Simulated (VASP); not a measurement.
# OsCl4 (Cmmm) in VASP: notebook

OsCl4 is run at these levels: PBEsol; tasks: single point.

Everything below comes from runs of VASP 6.6.1. Logs are shortened: lines on timing, memory, paths and dates and some standing lists are left out, and cuts for length are marked.

## Step 1: The cell of the first run

The structure is orthorhombic, space group Cmmm (No. 65). The conventional cell has a = 7.991 Å, b = 8.583 Å, c = 3.575 Å, α = 90.00°, β = 90.00°, γ = 90.00°. Within 3.0 Å of Os (site symmetry mmm) lie 6 Cl at 2.25 to 2.36 Å. Cl (site symmetry m2m) has 2 Os at 2.36 Å and 1 Cl at 3.08 Å within 3.1 Å. Cl (site symmetry 2mm) has 1 Os at 2.25 Å within 3.0 Å.

## Step 2: Single point, PBEsol, collinear spin (24.52 Å³/atom)

Contents of INCAR:

```
SYSTEM = OsCl4
ALGO = Normal ; EDIFF = 1E-6
ENCUT = 520 ; GGA = PS
ISIF = 2 ; ISMEAR = 0
ISPIN = 2 ; LASPH = .True.
LCHARG = .True. ; LELF = .True.
LMAXMIX = 4 ; LORBIT = 11
LREAL = .False. ; LVHAR = .True.
LWAVE = .False. ; MAGMOM = 1.07 0 0 0.22 0.22
NBANDS = 30 ; NELM = 150
PREC = Accurate ; SIGMA = 0.01
```

Contents of KPOINTS:

```
k-points
0
Gamma
  6 6 10
  0 0 0
```

Contents of POSCAR:

```
OsCl4
1.0
    3.9954890928     -4.2914985224      0.0000000000
    3.9954890928      4.2914985224      0.0000000000
    0.0000000000      0.0000000000      3.5750435153
Os Cl
1 4
Direct
    0.0000000000      0.0000000000      0.0000000000
    0.8205099204      0.1794900796      0.5000000000
    0.1794900796      0.8205099204      0.5000000000
    0.2819600888      0.2819600888      0.0000000000
    0.7180399112      0.7180399112      0.0000000000
```

Potentials or basis: VASP PAW PBE potentials, release 64 (Os, Cl).

Run with:

```bash
> cat potpaw_PBE.64/Os/POTCAR potpaw_PBE.64/Cl/POTCAR > POTCAR
> mpirun -np 1 vasp_std > vasp.out
```

OUTCAR:

```text
SYSTEM = OsCl4
   EDIFF = 1E-6
   ENCUT = 520
   GGA = PS
   ISIF = 2
   ISMEAR = 0
   ISPIN = 2
   LASPH = .True.
   LORBIT = 11
   LREAL = .False.
   NELM = 150
   PREC = Accurate

 ion  position               nearest neighbor table
   1  0.000  0.000  0.000-   4 2.25   5 2.25   2 2.36   3 2.36   2 2.36   3 2.36
   2  0.821  0.179  0.500-   1 2.36   1 2.36
   3  0.179  0.821  0.500-   1 2.36   1 2.36
   4  0.282  0.282  0.000-   1 2.25
   5  0.718  0.718  0.000-   1 2.25

  LATTYP: Found a base centered orthorhombic cell.
 ALAT       =     7.9909781856
 B/A-ratio  =     1.0740859061
 C/A-ratio  =     0.4473849674

  Lattice vectors:

 A1 = (   3.9954890928,  -4.2914985224,   0.0000000000)
 A2 = (   3.9954890928,   4.2914985224,   0.0000000000)
 A3 = (   0.0000000000,   0.0000000000,   3.5750435153)

Analysis of symmetry for initial positions (statically):
=====================================================================
 Subroutine PRICEL returns:
 Original cell was already a primitive cell.

 Routine SETGRP: Setting up the symmetry group for a
 base centered orthorhombic supercell.

 Subroutine GETGRP returns: Found  8 space group operations
 (whereof  8 operations were pure point group operations)
 out of a pool of  8 trial point group operations.

The static configuration has the point symmetry D_2h.

Analysis of symmetry for dynamics (positions and initial velocities):
=====================================================================
 Subroutine PRICEL returns:
 Original cell was already a primitive cell.

 Routine SETGRP: Setting up the symmetry group for a
 base centered orthorhombic supercell.

 Subroutine GETGRP returns: Found  8 space group operations
 (whereof  8 operations were pure point group operations)
 out of a pool of  8 trial point group operations.

The dynamic configuration has the point symmetry D_2h.

Analysis of structural, dynamic, and magnetic symmetry:
=====================================================================
 Subroutine PRICEL returns:
 Original cell was already a primitive cell.

 Routine SETGRP: Setting up the symmetry group for a
 base centered orthorhombic supercell.

 Subroutine GETGRP returns: Found  8 space group operations
 (whereof  8 operations were pure point group operations)
 out of a pool of  8 trial point group operations.

The overall configuration has the point symmetry D_2h.

 Subroutine INISYM returns: Found  8 space group operations
 (whereof  8 operations are pure point group operations),
 and found     1 'primitive' translations

----------------------------------------------------------------------------------------

                                     Primitive cell

  volume of cell :     122.5999

  direct lattice vectors                    reciprocal lattice vectors
     3.995489093 -4.291498522  0.000000000     0.125141125 -0.116509419  0.000000000
     3.995489093  4.291498522  0.000000000     0.125141125  0.116509419  0.000000000
     0.000000000  0.000000000  3.575043515     0.000000000  0.000000000  0.279716875

  length of vectors
     5.863522206  5.863522206  3.575043515     0.170981712  0.170981712  0.279716875

  position of ions in fractional coordinates (direct lattice)
     0.000000000  0.000000000  0.000000000
     0.820509920  0.179490080  0.500000000
     0.179490080  0.820509920  0.500000000
     0.281960089  0.281960089  0.000000000
     0.718039911  0.718039911  0.000000000

  ion indices of the primitive-cell ions
   primitive index   ion index
                 1           1
                 2           2
                 3           3
                 4           4
                 5           5

----------------------------------------------------------------------------------------

 KPOINTS: k-points

Automatic generation of k-mesh.
 Grid dimensions read from file:
 generate k-points for:    6    6   10

 Generating k-lattice:

  Cartesian coordinates                     Fractional coordinates (reciprocal lattice)
     0.020856854 -0.019418237  0.000000000     0.166666667  0.000000000  0.000000000
     0.020856854  0.019418237  0.000000000     0.000000000  0.166666667  0.000000000
     0.000000000  0.000000000  0.027971687     0.000000000  0.000000000  0.100000000

  Length of vectors
     0.028496952  0.028496952  0.027971687

  Shift w.r.t. Gamma in fractional coordinates (k-lattice)
     0.000000000  0.000000000  0.000000000

 Subroutine IBZKPT returns following result:
 ===========================================

 Found     78 irreducible k-points:

 Following reciprocal coordinates:
            Coordinates               Weight
  0.000000  0.000000  0.000000      1.000000
  0.166667  0.000000  0.000000      4.000000
  0.333333  0.000000  0.000000      4.000000
  0.500000  0.000000  0.000000      2.000000
  0.166667  0.166667  0.000000      2.000000
  0.333333  0.166667  0.000000      4.000000
[... 16 lines left out ...]
  0.333333  0.333333  0.100000      4.000000
  0.500000  0.333333  0.100000      8.000000
 [... further k-points ...]
   k-points           NKPTS =     78   k-points in BZ     NKDIM =     78   number of bands    NBANDS=     30
   number of dos      NEDOS =    301   number of ions     NIONS =      5
   total plane-waves  NPLWV =  64512
   dimension x,y,z NGX =    48 NGY =   48 NGZ =   28
   dimension x,y,z NGXF=    96 NGYF=   96 NGZF=   56
   ions per type =               1   4
   NGX,Y,Z   is equivalent  to a cutoff of  13.61, 13.61, 13.02 a.u.
   NGXF,Y,Z  is equivalent  to a cutoff of  27.22, 27.22, 26.04 a.u.
 SYSTEM =  OsCl4
   PREC   = accura    normal or accurate (medium, high low for compatibility)
   ISTART =      0    job   : 0-new  1-cont  2-samecut
   ICHARG =      2    charge: 1-file 2-atom 10-const
   ISPIN  =      2    spin polarized calculation?
   LNONCOLLINEAR =      F non collinear calculations
   LSORBIT =      F    spin-orbit coupling
   LASPH  =      T    aspherical Exc in radial PAW
   ENCUT  =  520.0 eV  38.22 Ry    6.18 a.u.  10.90 10.90  6.65*2*pi/ulx,y,z
   NELM   =    150;   NELMIN=  2; NELMDL= -5     # of ELM steps
   EDIFF  = 0.1E-05   stopping-criterion for ELM
   LREAL  =      F    real-space projection
   EDIFFG = 0.1E-04   stopping-criterion for IOM
   NSW    =      0    number of steps for IOM
   IBRION =     -1    ionic relax: 0-MD 1-quasi-New 2-CG
   NFREE  =      0    steps in history (QN), initial steepest desc. (CG)
   ISIF   =      2    stress and relaxation
   ISYM   =      2    0-nonsym 1-usesym 2-fastsym
   POTIM  = 0.5000    time-step for ionic-motion
   TEBEG  =    0.0;   TEEND  =   0.0 temperature during run
   PSTRESS=    0.0 pullay stress
   NELECT =      36.0000    total number of electrons
   NUPDOWN=      -1.0000    fix difference up-down
   EMIN   =  10.00;   EMAX   =-10.00  energy-range for DOS
   EFERMI =   0.00;   METHOD = LEGACY
   ISMEAR =     0;   SIGMA  =   0.01  broadening in eV -4-tet -1-fermi 0-gaus
   EFERMI_NEDOS =   21; number of points for ismear=-14 and -15
   IALGO  =     38    algorithm
   IMIX   =      4    mixing-type and parameters
     AMIX     =   0.40;   BMIX     =  1.00
     AMIX_MAG =   1.60;   BMIX_MAG =  1.00
  volume/ion in A,a.u.               =      24.52       165.47
  Fermi-wavevector in a.u.,A,eV,Ry     =   1.088125  2.056259 16.109525  1.184017
  Thomas-Fermi vector in A             =   2.224300
   LORBIT       =     11    0 simple, 1 ext, 2 COOP (PROOUT), +10 PAW based schemes
   GGA     = PS    functional components
   LHFCALC =     F    Hartree Fock is set to
   AEXX    =    0.0000 exact exchange contribution
   IVDW    =     0    specifies the selected vdW correction
   LEPSILON=     F    determine dielectric tensor
   LRPA    =     F    only Hartree local field effects (RPA)
 spin polarized calculation
 Gauss-broadening in eV      SIGMA  =   0.01
  energy-cutoff  :      520.00
  volume of cell :      122.60
 maximum number of plane-waves:      3326
 NGX is ok and might be reduce to    48
   NGX = 21   NGY = 21   NGZ = 13

 number of electron      36.0000000 magnetization       1.9999413

 Free energy of the ion-electron system (eV)
  ---------------------------------------------------
  ext. energy  EPLUGINS =         0.00000000
  ---------------------------------------------------
  free energy    TOTEN  =       -22.06693378 eV

  energy without entropy =      -22.06693378  energy(sigma->0) =      -22.06693378

 E-fermi :   1.9149     XC(G=0):  -8.9068

 val. band max:        1.8244917809   @ k =   0.5000   0.5000   0.0000
 cond. band min:       1.9982220267   @ k =   0.5000   0.0000   0.5000
 fundamental gap:      0.1737302457
 Fermi energy:         1.9149042343

 spin component 1

 k-point     1 :       0.0000    0.0000    0.0000
  band No.  band energies     occupation
      1     -14.7832      1.00000
      2     -13.6343      1.00000
      3     -13.2184      1.00000
      4     -12.9135      1.00000
      5      -4.8543      1.00000
      6      -4.4131      1.00000
[... 781 lines left out ...]
     29      12.0576      0.00000
     30      12.2969      0.00000

 [... further k-points ...]

 spin component 2

 k-point     1 :       0.0000    0.0000    0.0000
  band No.  band energies     occupation
      1     -14.6992      1.00000
      2     -13.5876      1.00000
      3     -12.9849      1.00000
      4     -12.6538      1.00000
      5      -4.7019      1.00000
      6      -4.1591      1.00000
[... 781 lines left out ...]
     29      12.2058      0.00000
     30      12.4955      0.00000

 [... further k-points ...]

------------------------ aborting loop because EDIFF is reached ----------------------------------------

  FORCE on cell =-STRESS in cart. coord.  units (eV):
  Direction    XX          YY          ZZ          XY          YZ          ZX
  --------------------------------------------------------------------------------------
  -------------------------------------------------------------------------------------
  Total        0.3757392      0.2384924      0.2861089      0.0000000      0.0000000      0.0000000
  in kB        4.9102865      3.1166985      3.7389672      0.0000000      0.0000000      0.0000000
  external PRESSURE =       3.9219841 kB  Pullay stress =       0.0000000 kB

 VOLUME and BASIS-vectors are now :
 -----------------------------------------------------------------------------
  energy-cutoff  :      520.00
  volume of cell :      122.60
      direct lattice vectors                 reciprocal lattice vectors
     3.995489093 -4.291498522  0.000000000     0.125141125 -0.116509419  0.000000000
     3.995489093  4.291498522  0.000000000     0.125141125  0.116509419  0.000000000
     0.000000000  0.000000000  3.575043515     0.000000000  0.000000000  0.279716875

 POSITION                                       TOTAL-FORCE (eV/Angst)
 -----------------------------------------------------------------------------------
      0.00000      0.00000      0.00000         0.000000     -0.000000      0.000000
      3.99549     -2.75094      1.78752         0.000000      0.055294      0.000000
      3.99549      2.75094      1.78752         0.000000     -0.055294      0.000000
      2.25314      0.00000      0.00000         0.062088     -0.000000     -0.000000
      5.73784      0.00000      0.00000        -0.062088     -0.000000      0.000000
 -----------------------------------------------------------------------------------
    total drift:                               -0.000000     -0.000000      0.000000

  FREE ENERGIE OF THE ION-ELECTRON SYSTEM (eV)
  ---------------------------------------------------
  free  energy   TOTEN  =       -22.0669337808 eV

  energy  without entropy=      -22.0669337808  energy(sigma->0) =      -22.06693378

 total charge

# of ion       s       p       d       tot
------------------------------------------
    1        0.561   0.683   5.928   7.171
    2        1.596   3.447   0.000   5.043
    3        1.596   3.447   0.000   5.043
    4        1.599   3.454   0.000   5.053
    5        1.599   3.454   0.000   5.053
--------------------------------------------------
tot          6.951  14.485   5.928  27.364

 magnetization (x)

# of ion       s       p       d       tot
------------------------------------------
    1        0.012   0.009   1.267   1.289
    2        0.001   0.032   0.000   0.033
    3        0.001   0.032   0.000   0.033
    4        0.004   0.198   0.000   0.201
    5        0.004   0.198   0.000   0.201
--------------------------------------------------
tot          0.022   0.468   1.267   1.757
```

Run time: 6.3 min. Hardware: 1 thread of Oxide Virtual Turin-like, shared host; peak memory 0.53 GiB.

Results:

- Free energy: -22.0669 eV
- Pressure: 0.4 GPa
- Largest force: 0.062 eV/Å
- Band gap on the k mesh: 0.17 eV (least direct gap 0.45 eV)
- Net moment: 2.00 μB per cell
- Site moments: Os +1.29; Cl +0.03, +0.20 (each value once) μB
- Valence electrons inside the program's atomic spheres: Os 7.17; Cl 5.04, 5.05 (each value once)

Forces on the atoms (eV/Å):
```
Os   0.000  0.000  0.000
Cl   0.000  0.055  0.000
Cl   0.000 -0.055  0.000
Cl   0.062  0.000  0.000
Cl  -0.062  0.000  0.000
```

Stress tensor (GPa, compression positive):
```
0.49 0.00 0.00
0.00 0.31 0.00
0.00 0.00 0.37
```

Caveat: the PAW data sets were made with another functional, which shifts forces and pressure a little; spin-orbit coupling is left out, which moves the levels of the heavy elements. A k mesh can miss the band edges.

## Step 3: Single point, PBEsol, collinear spin

This run uses another cell than the first one, of 25.28 Å³/atom.

Contents of INCAR:

```
ALGO = Normal ; EDIFF = 1E-6
ENCUT = 520 ; GGA = PS
ISIF = 2 ; ISMEAR = 0
ISPIN = 2 ; LASPH = T
LCHARG = F ; LMAXMIX = 4
LORBIT = 11 ; LREAL = F
LWAVE = F ; MAGMOM = 1.07 0 0 0.22 0.22
NBANDS = 30 ; NELM = 150
PREC = Accurate ; SIGMA = 0.01
```

Contents of KPOINTS:

```
k-points
0
Gamma
  6 6 10
```

Contents of POSCAR:

```
OsCl4
1.0
    4.0470992966     -4.3631385155      0.0000000000
    4.0470992966      4.3631385155      0.0000000000
    0.0000000000      0.0000000000      3.5788677829
Os Cl
1 4
Direct
    0.0000000000      0.0000000000      0.0000000000
    0.8234790181      0.1765209819      0.5000000000
    0.1765209819      0.8234790181      0.5000000000
    0.2783918983      0.2783918983      0.0000000000
    0.7216081017      0.7216081017      0.0000000000
```

Potentials or basis: VASP PAW PBE potentials, release 64 (Os, Cl).

Run with:

```bash
> cat potpaw_PBE.64/Os/POTCAR potpaw_PBE.64/Cl/POTCAR > POTCAR
> mpirun -np 1 vasp_std > vasp.out
```

OUTCAR:

```text
EDIFF = 1E-6
   ENCUT = 520
   GGA = PS
   ISIF = 2
   ISMEAR = 0
   ISPIN = 2
   LASPH = T
   LORBIT = 11
   LREAL = F
   NELM = 150
   PREC = Accurate

 ion  position               nearest neighbor table
   1  0.000  0.000  0.000-   4 2.25   5 2.25   2 2.36   3 2.36   2 2.36   3 2.36
   2  0.823  0.177  0.500-   1 2.36   1 2.36
   3  0.177  0.823  0.500-   1 2.36   1 2.36
   4  0.278  0.278  0.000-   1 2.25
   5  0.722  0.722  0.000-   1 2.25

  LATTYP: Found a base centered orthorhombic cell.
[... 1820 lines left out ...]
     4.047099297  4.363138516  0.000000000     0.123545276  0.114596408  0.000000000
     0.000000000  0.000000000  3.578867783     0.000000000  0.000000000  0.279417978

 POSITION                                       TOTAL-FORCE (eV/Angst)
 -----------------------------------------------------------------------------------
      0.00000      0.00000      0.00000         0.000000      0.000000      0.000000
      4.04710     -2.82277      1.78943         0.000000      0.051102      0.000000
      4.04710      2.82277      1.78943         0.000000     -0.051102      0.000000
      2.25336      0.00000      0.00000         0.064040      0.000000     -0.000000
      5.84084      0.00000      0.00000        -0.064040      0.000000      0.000000
 -----------------------------------------------------------------------------------
    total drift:                                0.000000     -0.000000     -0.000000

  FREE ENERGIE OF THE ION-ELECTRON SYSTEM (eV)
  ---------------------------------------------------
  free  energy   TOTEN  =       -22.0692939775 eV

  energy  without entropy=      -22.0692939775  energy(sigma->0) =      -22.06929398

 total charge

# of ion       s       p       d       tot
------------------------------------------
    1        0.560   0.681   5.925   7.167
    2        1.596   3.447   0.000   5.043
    3        1.596   3.447   0.000   5.043
    4        1.599   3.454   0.000   5.053
    5        1.599   3.454   0.000   5.053
--------------------------------------------------
tot          6.949  14.484   5.925  27.359

 magnetization (x)

# of ion       s       p       d       tot
------------------------------------------
    1        0.012   0.009   1.268   1.289
    2        0.001   0.030   0.000   0.031
    3        0.001   0.030   0.000   0.031
    4        0.004   0.199   0.000   0.202
    5        0.004   0.199   0.000   0.202
--------------------------------------------------
tot          0.021   0.467   1.268   1.756
```

stdout:

```text
POSCAR found type information on POSCAR OsCl
 POSCAR found :  2 types and       5 ions
 scaLAPACK will be used
 -----------------------------------------------------------------------------
|                                                                             |
|                                                                             |
|     You enforced a specific xc type in the INCAR file but a different       |
|     I HOPE YOU KNOW WHAT YOU ARE DOING!                                     |
|                                                                             |
 -----------------------------------------------------------------------------

 LDA part: xc-table for (Slater+PW92), standard interpolation
 POSCAR, INCAR and KPOINTS ok, starting setup
 FFT: planning ... GRIDC
 FFT: planning ... GRID_SOFT
 FFT: planning ... GRID
 WAVECAR not read
 entering main loop
```

Wall time 14 min (1 thread of Oxide Virtual Turin-like, shared host); peak memory 0.54 GiB.

What came out:

```yaml
Free_energy: -22.0693 eV
Pressure: 0.2 GPa
Largest_force: 0.064 eV/Å
Band_gap_on_the_k_mesh: 0.23 eV (least direct gap 0.48 eV)
Net_moment: 2.00 μB per cell
Site_moments: Os +1.29; Cl +0.03, +0.20 (each value once) μB
Valence_electrons_inside_the_program's_atomic_spheres: Os 7.17; Cl 5.04, 5.05 (each value once)
```

Forces on the atoms (eV/Å):
```
Os   0.000  0.000  0.000
Cl   0.000  0.051  0.000
Cl   0.000 -0.051  0.000
Cl   0.064  0.000  0.000
Cl  -0.064  0.000  0.000
```

Levels at points of the mesh, in eV from the valence-band top:
Spin up:
```tsv
k point	band 17	band 18	band 19	band 20	band 21	band 22
(0.00, 0.00, 0.00)	-1.53	-0.54	-0.18	2.38	2.91	4.92
(0.50, 0.00, 0.00)	-1.61	-0.36	-0.26	2.38	3.08	6.58
(0.50, 0.50, 0.00)	-1.61	-0.18	0.00	2.23	2.35	6.64
(0.00, 0.00, 0.50)	-1.27	-0.54	-0.17	2.15	2.41	6.72
(0.50, 0.00, 0.50)	-1.27	-0.63	-0.47	2.18	3.10	6.97
(0.50, 0.50, 0.50)	-1.25	-0.64	-0.52	2.17	2.96	5.82
```
Spin down:
| k point | band 15 | band 16 | band 17 | band 18 | band 19 | band 20 |
| --- | --- | --- | --- | --- | --- | --- |
| (0.00, 0.00, 0.00) | -1.30 | -1.26 | -1.24 | 0.48 | 0.62 | 2.75 |
| (0.50, 0.00, 0.00) | -1.57 | -1.29 | -1.19 | 0.56 | 0.62 | 2.75 |
| (0.50, 0.50, 0.00) | -1.72 | -1.41 | -1.18 | 0.63 | 0.95 | 2.56 |
| (0.00, 0.00, 0.50) | -1.96 | -1.89 | -0.74 | 0.36 | 0.72 | 2.59 |
| (0.50, 0.00, 0.50) | -1.83 | -1.82 | -0.72 | 0.23 | 0.41 | 2.62 |
| (0.50, 0.50, 0.50) | -1.84 | -1.55 | -0.71 | 0.27 | 0.30 | 2.61 |

Caveat: the PAW data sets were made with another functional, which shifts forces and pressure a little; spin-orbit coupling is left out, which moves the levels of the heavy elements.
